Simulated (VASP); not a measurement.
# KCoF3 (Pm-3m) in VASP: single point with PBEsol

Aim: the single point of KCoF3 with PBEsol.

Everything below comes from runs of VASP 6.6.1. Logs are shortened: lines on timing, memory, paths and dates and some standing lists are left out, and cuts for length are marked.

## (1) The cell of the first run

It takes space group Pm-3m (No. 221, cubic). The conventional cell has a = 4.161 Å, b = 4.161 Å, c = 4.161 Å, α = 90.00°, β = 90.00°, γ = 90.00°. K (site symmetry m-3m) has 12 F at 2.94 Å and 8 Co at 3.60 Å within 3.9 Å. Co (site symmetry m-3m) has 6 F at 2.08 Å within 2.8 Å. F (site symmetry 4/mmm) has 2 Co at 2.08 Å within 2.8 Å.

## (2) Single point, PBEsol, collinear spin, ferromagnetic start (14.41 Å³/atom)

Input file INCAR:

```
SYSTEM = KCoF3
PREC = Accurate ; ENCUT = 520
EDIFF = 1E-6 ; ISMEAR = 0
SIGMA = 0.1 ; LREAL = .False.
LASPH = .True. ; NELM = 150
ALGO = Normal ; ISIF = 2
LWAVE = .False. ; LCHARG = .True.
ISPIN = 2 ; MAGMOM = 0 2.8 0 0 0
LORBIT = 11 ; LMAXMIX = 4
GGA = PS ; LELF = .True.
LVHAR = .True. ; NBANDS = 32
```

Input file KPOINTS:

```
Automatic mesh
0
Gamma
  10 10 10
  0 0 0
```

Input file POSCAR:

```
KCoF3
1.0
    4.1609290277      0.0000000000      0.0000000000
    0.0000000000      4.1609290277      0.0000000000
    0.0000000000      0.0000000000      4.1609290277
K Co F
1 1 3
Direct
    0.0000000000      0.0000000000      0.0000000000
    0.5000000000      0.5000000000      0.5000000000
    0.0000000000      0.5000000000      0.5000000000
    0.5000000000      0.0000000000      0.5000000000
    0.5000000000      0.5000000000      0.0000000000
```

Potentials or basis: VASP PAW PBE potentials, release 64 (K_sv, Co, F).

The run is started by

```console
$ cat potpaw_PBE.64/K_sv/POTCAR potpaw_PBE.64/Co/POTCAR potpaw_PBE.64/F/POTCAR > POTCAR
$ mpirun -np 1 vasp_std > vasp.out
```

OUTCAR:

```text
SYSTEM = KCoF3
   PREC = Accurate
   ENCUT = 520
   EDIFF = 1E-6
   ISMEAR = 0
   LREAL = .False.
   LASPH = .True.
   NELM = 150
   ISIF = 2
   ISPIN = 2
   LORBIT = 11
   GGA = PS

 ion  position               nearest neighbor table
   1  0.000  0.000  0.000-
   2  0.500  0.500  0.500-   3 2.08   4 2.08   5 2.08   5 2.08   4 2.08   3 2.08
   3  0.000  0.500  0.500-   2 2.08   2 2.08
   4  0.500  0.000  0.500-   2 2.08   2 2.08
   5  0.500  0.500  0.000-   2 2.08   2 2.08

  LATTYP: Found a simple cubic cell.
 ALAT       =     4.1609290277

  Lattice vectors:

 A1 = (   4.1609290277,   0.0000000000,   0.0000000000)
 A2 = (   0.0000000000,   4.1609290277,   0.0000000000)
 A3 = (   0.0000000000,   0.0000000000,   4.1609290277)

Analysis of symmetry for initial positions (statically):
=====================================================================
 Subroutine PRICEL returns:
 Original cell was already a primitive cell.

 Routine SETGRP: Setting up the symmetry group for a
 simple cubic supercell.

 Subroutine GETGRP returns: Found 48 space group operations
 (whereof 48 operations were pure point group operations)
 out of a pool of 48 trial point group operations.

The static configuration has the point symmetry O_h .

Analysis of symmetry for dynamics (positions and initial velocities):
=====================================================================
 Subroutine PRICEL returns:
 Original cell was already a primitive cell.

 Routine SETGRP: Setting up the symmetry group for a
 simple cubic supercell.

 Subroutine GETGRP returns: Found 48 space group operations
 (whereof 48 operations were pure point group operations)
 out of a pool of 48 trial point group operations.

The dynamic configuration has the point symmetry O_h .

Analysis of structural, dynamic, and magnetic symmetry:
=====================================================================
 Subroutine PRICEL returns:
 Original cell was already a primitive cell.

 Routine SETGRP: Setting up the symmetry group for a
 simple cubic supercell.

 Subroutine GETGRP returns: Found 48 space group operations
 (whereof 48 operations were pure point group operations)
 out of a pool of 48 trial point group operations.

The overall configuration has the point symmetry O_h .

 Subroutine INISYM returns: Found 48 space group operations
[... 131 lines left out ...]
   IVDW    =     0    specifies the selected vdW correction
   LEPSILON=     F    determine dielectric tensor
   LRPA    =     F    only Hartree local field effects (RPA)
 spin polarized calculation
 Gauss-broadening in eV      SIGMA  =   0.10
  energy-cutoff  :      520.00
  volume of cell :       72.04
 maximum number of plane-waves:      1960
 NGX is ok and might be reduce to    32
   NGX = 15   NGY = 15   NGZ = 15

 number of electron      38.9999998 magnetization       3.0000564

 Free energy of the ion-electron system (eV)
  ---------------------------------------------------
  ext. energy  EPLUGINS =         0.00000000
  ---------------------------------------------------
  free energy    TOTEN  =       -25.32772618 eV

  energy without entropy =      -25.29586978  energy(sigma->0) =      -25.31179798

 E-fermi :   1.7293     XC(G=0):  -9.7231

 val. band max:        1.7289852183   @ k =   0.4000   0.4000   0.2000
 cond. band min:       1.7299954406   @ k =   0.4000   0.3000   0.2000
 fundamental gap:      0.0010102222
 Fermi energy:         1.7292608282

 spin component 1

 k-point     1 :       0.0000    0.0000    0.0000
  band No.  band energies     occupation
      1     -27.2926      1.00000
      2     -21.6017      1.00000
      3     -21.1187      1.00000
      4     -21.1187      1.00000
      5     -10.8354      1.00000
      6     -10.8354      1.00000
[... 805 lines left out ...]
     30      13.9657      0.00000
     31      14.4890      0.00000

 [... further k-points ...]

 spin component 2

 k-point     1 :       0.0000    0.0000    0.0000
  band No.  band energies     occupation
      1     -27.2930      1.00000
      2     -21.4293      1.00000
      3     -20.9389      1.00000
      4     -20.9389      1.00000
      5     -10.8356      1.00000
      6     -10.8356      1.00000
[... 805 lines left out ...]
     30      14.1646      0.00000
     31      14.6696      0.00000

 [... further k-points ...]

 [bands above 31 left out]

------------------------ aborting loop because EDIFF is reached ----------------------------------------

  FORCE on cell =-STRESS in cart. coord.  units (eV):
  Direction    XX          YY          ZZ          XY          YZ          ZX
  --------------------------------------------------------------------------------------
  -------------------------------------------------------------------------------------
  Total       -2.9456218     -2.9456218     -2.9456218     -0.0000000      0.0000000     -0.0000000
  in kB      -65.5113650    -65.5113650    -65.5113650     -0.0000000      0.0000000     -0.0000000
  external PRESSURE =     -65.5113650 kB  Pullay stress =       0.0000000 kB

 VOLUME and BASIS-vectors are now :
 -----------------------------------------------------------------------------
  energy-cutoff  :      520.00
  volume of cell :       72.04
      direct lattice vectors                 reciprocal lattice vectors
     4.160929028  0.000000000  0.000000000     0.240330944  0.000000000  0.000000000
     0.000000000  4.160929028  0.000000000     0.000000000  0.240330944  0.000000000
     0.000000000  0.000000000  4.160929028     0.000000000  0.000000000  0.240330944

 POSITION                                       TOTAL-FORCE (eV/Angst)
 -----------------------------------------------------------------------------------
      0.00000      0.00000      0.00000         0.000000      0.000000      0.000000
      2.08046      2.08046      2.08046         0.000000      0.000000      0.000000
      0.00000      2.08046      2.08046         0.000000      0.000000      0.000000
      2.08046      0.00000      2.08046         0.000000      0.000000      0.000000
      2.08046      2.08046      0.00000         0.000000      0.000000      0.000000
 -----------------------------------------------------------------------------------
    total drift:                                0.000000     -0.000000     -0.000000

  FREE ENERGIE OF THE ION-ELECTRON SYSTEM (eV)
  ---------------------------------------------------
  free  energy   TOTEN  =       -25.3277261820 eV

  energy  without entropy=      -25.2958697804  energy(sigma->0) =      -25.31179798

 total charge

# of ion       s       p       d       tot
------------------------------------------
    1        1.951   5.569   0.019   7.539
    2        0.243   0.297   7.067   7.607
    3        1.729   4.329   0.000   6.058
    4        1.729   4.329   0.000   6.058
    5        1.729   4.329   0.000   6.058
--------------------------------------------------
tot          7.382  18.853   7.086  33.320

 magnetization (x)

# of ion       s       p       d       tot
------------------------------------------
    1       -0.000  -0.000  -0.000  -0.001
    2        0.017   0.015   2.668   2.700
    3        0.006   0.080   0.000   0.086
    4        0.006   0.080   0.000   0.086
    5        0.006   0.080   0.000   0.086
--------------------------------------------------
tot          0.034   0.255   2.667   2.956
```

OSZICAR:

```text
N       E                     dE             d eps       ncg     rms          rms(c)
DAV:   1     0.366397223536E+03    0.36640E+03   -0.19316E+04  7168   0.128E+03
DAV:   2     0.431374082127E+01   -0.36208E+03   -0.33756E+03  7944   0.352E+02
DAV:   3    -0.276397823631E+02   -0.31954E+02   -0.31441E+02  8800   0.113E+02
DAV:   4    -0.284918003874E+02   -0.85202E+00   -0.84836E+00 10440   0.171E+01
DAV:   5    -0.285020319493E+02   -0.10232E-01   -0.10229E-01  9128   0.168E+00    0.145E+01
DAV:   6    -0.256058510704E+02    0.28962E+01   -0.18407E+01  9344   0.387E+01    0.159E+01
DAV:   7    -0.253736251936E+02    0.23223E+00   -0.18210E+00  9672   0.217E+01    0.794E+00
DAV:   8    -0.253479293100E+02    0.25696E-01   -0.22810E-01  9312   0.306E+00    0.453E+00
DAV:   9    -0.253256795184E+02    0.22250E-01   -0.29455E-02 10280   0.161E+00    0.481E-01
DAV:  10    -0.253273430045E+02   -0.16635E-02   -0.58798E-03  9656   0.631E-01    0.136E-01
DAV:  11    -0.253275644944E+02   -0.22149E-03   -0.46787E-04 10016   0.241E-01    0.837E-02
DAV:  12    -0.253276898619E+02   -0.12537E-03   -0.95355E-05  8472   0.656E-02    0.463E-02
DAV:  13    -0.253277218149E+02   -0.31953E-04   -0.22957E-05  9400   0.394E-02    0.223E-02
DAV:  14    -0.253277257036E+02   -0.38887E-05   -0.50448E-06  8360   0.160E-02    0.705E-03
DAV:  15    -0.253277261820E+02   -0.47837E-06   -0.59065E-07  7088   0.754E-03
   1 F= -.25327726E+02 E0= -.25311798E+02  d E =-.318564E-01  mag=     3.0000
```

Wall time 3.3 min (1 thread of Intel Xeon Platinum 8488C (Sapphire Rapids), shared host); peak memory 0.34 GiB.

What came out:

```yaml
Free_energy: -25.3277 eV
Pressure: -6.6 GPa
Band_gap_on_the_k_mesh: zero (filled and empty bands overlap)
Net_moment: 3.00 μB per cell
Site_moments: K -0.00; Co +2.70; F +0.09 μB
Valence_electrons_inside_the_program's_atomic_spheres: K 7.54; Co 7.61; F 6.06
```

Caveat: the cell stands under tension; the PAW data sets were made with another functional, which shifts forces and pressure a little; a cell with one magnetic atom can't hold antiferromagnetic order, which such compounds often take; semilocal functionals often make such compounds metallic where correlation or magnetic order opens a gap, which also shifts bond lengths. With open d or f shells a metallic result of PBEsol can be an artefact of self-interaction; +U or a hybrid may open a gap.
